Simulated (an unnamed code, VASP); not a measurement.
**TiS2 in two plane-wave programs**

One calculation is typed for both programs; each brings its own data sets. How far apart do they land? The cell is taken from a series of runs on this material, whose earlier steps may have relaxed, scaled, displaced or heated it; both programs get it as it stands.

Method: plane waves, with VASP 6.6.1 beside it; PBEsol, in the unnamed code.

**1. Starting point**

Symmetry: P-3m1, No. 164, trigonal system. The conventional cell has a = 3.352 Å, b = 3.352 Å, c = 5.637 Å, α = 90.00°, β = 90.00°, γ = 120.00°. Nearest to Ti lie 6 S at 2.40 Å. S has 3 Ti at 2.40 Å nearest. Farther neighbours and most contacts between anions are not listed.

**2. The unnamed code: zone-centre phonons, PBEsol**

The unnamed code runs on its default PAW (the set named soft_2) files.

Second derivatives magnify differences that forces hide, and they need a tight electronic threshold.

File input.yaml:

```yaml
crystal:
  lattice:
    - [3.3518576868, 0.0, 0.0]
    - [-1.6759288434, 2.9027939067, 0.0]
    - [0.0, 0.0, 5.6368533312]
  atoms:
    - { symbol: Ti, position: [0.0, 0.0, 0.0] }
    - { symbol: S, position: [0.3333333333, 0.6666666667, 0.252611945] }
    - { symbol: S, position: [0.6666666667, 0.3333333333, 0.747388055] }
kpoints:
  mp_grid: { grid: [15, 15, 8] }
hamiltonian:
  xc: pbesol
scf:
  occupations: { method: methfessel_paxton, width: 0.15 }
output:
  eigenvalues: true
phonons:
  method: fd
  supercell: [1, 1, 1]
  amplitude: 0.01
```

On the command line:

```
dft run input.yaml --threads 4 --pin off --max-ram 7168MiB --backend cpu --events-out ev --progress --plain --runs-dir out
```

Numbers of over 12 decimals in the logs are rounded to 6 here.

The program printed:

```text
Engine: dft, aarch64-unknown-linux-gnu
Pseudopotentials: kind: paw
Pseudopotential: Ti, paw, valence charge 12, recommended cutoff 420 eV (normal), Ti.paw
Pseudopotential: S, paw, valence charge 6, recommended cutoff 420 eV (normal), S.paw
Functional definition: PBEsol
  exchange = pbesol_x
  correlation = pbesol_c
Crystal: 3 atoms, lattice volume = 54.845 Å³
Basis set: ecut = 420 eV, 1099 PW (Γ), exchange–correlation on 48×48×80 points (8 copies of the dense FFT grid, shifted against one another)
Bands: 16, of which v1, the nominal top of the filled ones, is band 12 counted from 1 (11 counted from 0)
Symmetry: 12 space group operations
k-points: 192 of 1800
Non-local potential: Ti, projectors of the file, l = 0: 3, l = 1: 2, l = 2: 3, l = 3: 1
Non-local potential: S, projectors of the file, l = 0: 2, l = 1: 2, l = 2: 2
PAW form: soft (Blöchl's): semilocal exchange-correlation on the pseudo side does not see the compensation charge
PAW frozen core: Ti, regenerated for the run's functional, and the local potential with it (the file was generated under x = pbe(κ = 0.804, μ = 0.219515), c = pbe(β = 0.066725))
PAW frozen core: S, regenerated for the run's functional, and the local potential with it (the file was generated under x = pbe(κ = 0.804, μ = 0.219515), c = pbe(β = 0.066725))
PAW one-centre angular grid: Ti, 590 points (default); XC on 64 Gauss nodes
PAW one-centre angular grid: S, 110 points (default); XC on 64 Gauss nodes
Initial density: superposition of atomic densities (neutral atoms: chi_scale 0, normalization atom), corrected by the library's trained network
Initial wavefunctions: pseudopotential atomic-orbital guess
Functional: x = pbesol(κ = 0.804, μ = 0.123457), c = pbesol(β = 0.046)
SCF iter   1: F=—  HF=-4247.750608 eV  |F-HF|=—  |Δ(HF+E_count)|=         —  Δρ=4.72e-3  dr2=1.29e-2  ethr=1.77e-3  ⟨swp⟩=5.0  Hψ=15850  notcnv=0
preconditioner: auto → Kerker (q_TF=auto, 2.377 Å⁻¹)  [metal: Δε(μ)=0.047 eV  Ē_g=7.189 eV  σ=0.150 eV  W_gap=0.25  n_scr=10 (ndim 8)  ℏωp=20.1 eV  f_vac=0.007  D(μ)=0.46/eV (n_scr^D=2)]
SCF iter   2: F=—  HF=-4247.747618 eV  |F-HF|=—  |Δ(HF+E_count)|=   2.99e-3  S|Δr|=    0.00e0  Δρ=2.59e-3  dr2=4.52e-3  ethr=5.36e-5  ⟨swp⟩=1.1  Hψ=4643  notcnv=0
SCF iter   3: F=—  HF=-4247.746725 eV  |F-HF|=—  |Δ(HF+E_count)|=   8.92e-4  S|Δr|=    0.00e0  Δρ=4.89e-4  dr2=1.88e-4  ethr=1.88e-5  ⟨swp⟩=2.0  Hψ=4462  notcnv=0
SCF iter   4: F=—  HF=-4247.746749 eV  |F-HF|=—  |Δ(HF+E_count)|=   2.42e-5  S|Δr|=    0.00e0  Δρ=1.61e-4  dr2=2.90e-5  ethr=7.85e-7  ⟨swp⟩=2.3  Hψ=4612  notcnv=0
SCF iter   5: F=—  HF=-4247.746735 eV  |F-HF|=—  |Δ(HF+E_count)|=   1.49e-5  S|Δr|=    0.00e0  Δρ=4.51e-5  dr2=3.79e-6  ethr=1.21e-7  ⟨swp⟩=2.0  Hψ=4226  notcnv=0
SCF iter   6: F=—  HF=-4247.746734 eV  |F-HF|=—  |Δ(HF+E_count)|=   2.36e-7  S|Δr|=    0.00e0  Δρ=1.34e-5  dr2=2.37e-7  ethr=1.58e-8  ⟨swp⟩=2.3  Hψ=4084  notcnv=0
SCF iter   7: F=—  HF=-4247.746735 eV  |F-HF|=—  |Δ(HF+E_count)|=   8.50e-7  S|Δr|=    0.00e0  Δρ=3.41e-6  dr2=9.33e-9  ethr=9.89e-10  ⟨swp⟩=2.0  Hψ=4215  notcnv=0
SCF iter   8: F=-4247.746735 eV  HF=-4247.746735 eV  |F-HF|=2.44e-10  |Δ(HF+E_count)|=   2.77e-9  S|Δr|=    0.00e0  Δρ=8.92e-7  dr2=6.56e-10  ethr=4.17e-12  ⟨swp⟩=4.1  Hψ=10049  notcnv=0
SCF 1 converged in 8 iterations: F = -4247.746735 eV  dr2 = 6.56e-10
  greatest PAW one-centre occupation: 0.999 electrons in one spin orbital (limit 2), on the Ti atom at site 0 (counted from 0), in its partial waves of l = 0
Symmetry: 2 space group operations
k-points: 488 of 1800 (time reversal used)
Initial density: handed on by an earlier stage of this run
Initial wavefunctions: those handed on with the density
iter 1 solved again at ethr=1.45e-6 eV; its pass at ethr=3.10e-3 eV (dr2=3.47e-4 eV) is discarded
SCF iter   1: F=—  HF=-4247.746494 eV  |F-HF|=—  |Δ(HF+E_count)|=         —  Δρ=1.04e-3  dr2=3.38e-4  ethr=1.45e-6  ⟨swp⟩=2.0  Hψ=53750  notcnv=0
preconditioner: auto → Kerker (q_TF=auto, 2.377 Å⁻¹)  [metal: Δε(μ)=0.052 eV  Ē_g=7.181 eV  σ=0.150 eV  W_gap=0.27  n_scr=10 (ndim 8)  ℏωp=20.1 eV  f_vac=0.004  D(μ)=0.45/eV (n_scr^D=2)]
[...]
SCF 2 converged in 8 iterations: F = -4247.746393 eV  dr2 = 9.23e-12
[...]
preconditioner: auto → Kerker (q_TF=auto, 2.377 Å⁻¹)  [metal: Δε(μ)=0.052 eV  Ē_g=7.175 eV  σ=0.150 eV  W_gap=0.28  n_scr=10 (ndim 8)  ℏωp=20.1 eV  f_vac=0.004  D(μ)=0.46/eV (n_scr^D=2)]
[...]
SCF iter   4: F=—  HF=-4247.746430 eV  |F-HF|=—  |Δ(HF+E_count)|=   4.21e-7  S|Δr|=    0.00e0  Δρ=9.40e-6  dr2=1.85e-7  ethr=5.09e-9  ⟨swp⟩=1.8  Hψ=9448  notcnv=0
SCF iter   5: F=—  HF=-4247.746430 eV  |F-HF|=—  |Δ(HF+E_count)|=   3.30e-8  S|Δr|=    0.00e0  Δρ=3.80e-6  dr2=1.65e-8  ethr=7.71e-10  ⟨swp⟩=2.4  Hψ=12045  notcnv=0
SCF iter   6: F=—  HF=-4247.746430 eV  |F-HF|=—  |Δ(HF+E_count)|=   2.43e-9  S|Δr|=    0.00e0  Δρ=1.15e-6  dr2=1.16e-9  ethr=6.89e-11  ⟨swp⟩=2.4  Hψ=13363  notcnv=0
SCF iter   7: F=-4247.746430 eV  HF=-4247.746430 eV  |F-HF|=1.64e-11  |Δ(HF+E_count)|=  6.55e-11  S|Δr|=    0.00e0  Δρ=3.43e-7  dr2=7.58e-11  ethr=1.00e-12  ⟨swp⟩=3.2  Hψ=31799  notcnv=0
SCF 3 converged in 7 iterations: F = -4247.746430 eV  dr2 = 7.58e-11
iter 1 solved again at ethr=6.60e-10 eV; its pass at ethr=3.10e-3 eV (dr2=1.58e-7 eV) is discarded
SCF iter   1: F=—  HF=-4247.746442 eV  |F-HF|=—  |Δ(HF+E_count)|=         —  Δρ=1.58e-5  dr2=1.80e-7  ethr=6.60e-10  ⟨swp⟩=3.1  Hψ=50914  notcnv=0
preconditioner: auto → Kerker (q_TF=auto, 2.377 Å⁻¹)  [metal: Δε(μ)=0.006 eV  Ē_g=7.186 eV  σ=0.150 eV  W_gap=0.03  n_scr=10 (ndim 8)  ℏωp=20.1 eV  f_vac=0.004  D(μ)=0.45/eV (n_scr^D=2)]
SCF iter   2: F=—  HF=-4247.746421 eV  |F-HF|=—  |Δ(HF+E_count)|=   2.09e-5  S|Δr|=    0.00e0  Δρ=8.59e-6  dr2=5.62e-8  ethr=6.60e-10  ⟨swp⟩=1.0  Hψ=7861  notcnv=0
SCF iter   3: F=—  HF=-4247.746421 eV  |F-HF|=—  |Δ(HF+E_count)|=   9.85e-9  S|Δr|=    0.00e0  Δρ=1.14e-6  dr2=1.34e-9  ethr=2.34e-10  ⟨swp⟩=2.3  Hψ=11101  notcnv=0
SCF iter   4: F=—  HF=-4247.746421 eV  |F-HF|=—  |Δ(HF+E_count)|=  1.20e-10  S|Δr|=    0.00e0  Δρ=3.38e-7  dr2=1.68e-10  ethr=5.57e-12  ⟨swp⟩=2.2  Hψ=11200  notcnv=0
SCF iter   5: F=-4247.746421 eV  HF=-4247.746421 eV  |F-HF|=1.09e-11  |Δ(HF+E_count)|=  1.46e-11  S|Δr|=    0.00e0  Δρ=1.04e-7  dr2=2.03e-11  ethr=1.00e-12  ⟨swp⟩=4.0  Hψ=25158  notcnv=0
SCF 4 converged in 5 iterations: F = -4247.746421 eV  dr2 = 2.03e-11
SCF converged after 8 iterations
Stability not checked: this state was not tested for a lower state beside it, because cold or Methfessel-Paxton smearing, or corrected tetrahedra, fill the levels in a way that the test cannot read (fill_not_monotonic; see scf.lower_state_search)
Free energy (F): -4247.746735 eV
Harris-Foulkes:  -4247.746735 eV  (|F-HF|=2.44e-10)
Internal energy: -4247.747553 eV  (E = F + TS)
E sigma→0 (E₀):  -4247.746940 eV
Entropy (-TS):   0.000818 eV (0.273 meV/atom)
Fermi energy:    8.314654 eV
--- Per-component energies (eV) ---
  E_band       = -201.186099
  E_kinetic    = 486.175648
  E_local      = -1532.412568  (includes V_loc(G=0)·N_el)
  E_nonlocal   = 64.489623
  E_hartree    = 628.432366
  E_xc         = -290.116804
  E_vxc        = -297.792463  (∫ρ·V_xc dr)
  E_paw        = -2189.638031  (= ΣΔE_a)
  E_vpaw       = -178.510362  (= ΣTr[D̂ρ^β])
  E_aug_tail   = 0.000126  (compensation charges beyond the density's cutoff)
  E_ewald      = -1414.941196
  E_core_change = 0.263283  (= ΣΔE_core)
  E_smearing   = 0.000818  (= −TS)
  E_closure    = -0.000000  (closes the sum)
  Σ components = -4247.746735   (vs F -4247.746735, Δ=0.00e0)
--- Forces (eV/Å), atoms counted from 1 ---
  atom   1  Ti     0.00000000     0.00000000     0.00000000
  atom   2  S      0.00000000    -0.00000000     0.00001332
  atom   3  S     -0.00000000     0.00000000    -0.00001332
  max |Σ_I F_I| component: 1.85e-17 eV/Å
--- Band table (eV; the first three rows and the last of 192) ---
  k-point 0: bands = [... 8 lower, 5.5626, 8.3474, 8.5370, 8.5370, 8.8649, 8.8649, 9.1906, 11.9470]
  k-point 1: bands = [... 8 lower, 5.5695, 7.8896, 8.5059, 8.5059, 8.8624, 8.8624, 9.4412, 11.9981]
  k-point 2: bands = [... 8 lower, 5.5866, 7.0579, 8.4337, 8.4337, 8.8551, 8.8551, 9.7207, 12.1216]
  k-point 191: bands = [... 8 lower, 4.3881, 5.1247, 6.0739, 6.0739, 9.6326, 9.8628, 9.8628, 12.2128]
--- Phonons: 3 displaced members + reference (amplitude 0.01 Å, Σ member SCF iterations 20) ---
  symmetry images taken by strict's conditions (phonons.symmetry_images: auto; settled by no image being taken that strict refuses)
  ASR residual: 1.524e-3 → 0.000e0 eV/Å²; symmetrization residual: 8.022e-4 eV/Å²
  largest component of a force at the reference: 1.3e-5 eV/Å
  ASR residual per site (eV/Å²): 1.52e-3 9.80e-4 9.80e-4
  Γ frequencies (cm⁻¹): 0.00 0.00 0.00 178.00 178.00 242.37 242.37 332.69 374.76
  density of states and harmonic sums: on the 21×21×11 q-mesh, interpolated from the force constants of a 1×1×1 supercell (no non-analytic term)
  largest difference from the sums on the solved wave vectors: F 4.71e-1 eV, S 7.29e-4 and C_V 2.58e-4 eV/K
  zero-point energy: 0.114526 eV/cell   skipped modes (ω ≤ 0): 3   left out of the sums: 6.87e-5 of the cell's modes: C_V's classical limit lies that fraction below 3 k_B per atom; for a crystal, a wire or a layer, F and S can be off by more, and a phonons.interpolated_qmesh denser along its periods is the remedy for the sampling
```

Elapsed: 25 s, on 4 threads of Arm Neoverse V2, shared host; peak memory 0.79 GiB.

[end of part 1 of 2]

[Lines on the potential files, build, host, timing and source positions are cut from VASP's logs without a mark.]

[Logs are printed without paths, hosts, clocks, repeated set-up lines and the standing remarks that a program may print on its own settings, such as how far it seeks lower states.]

[Hosts, paths, dates, database ids (printed as entryN), source tags and the programs' standing remarks are cut or masked in the printed files.]

[VASP runs that did not converge can be left out without a line of their own.]
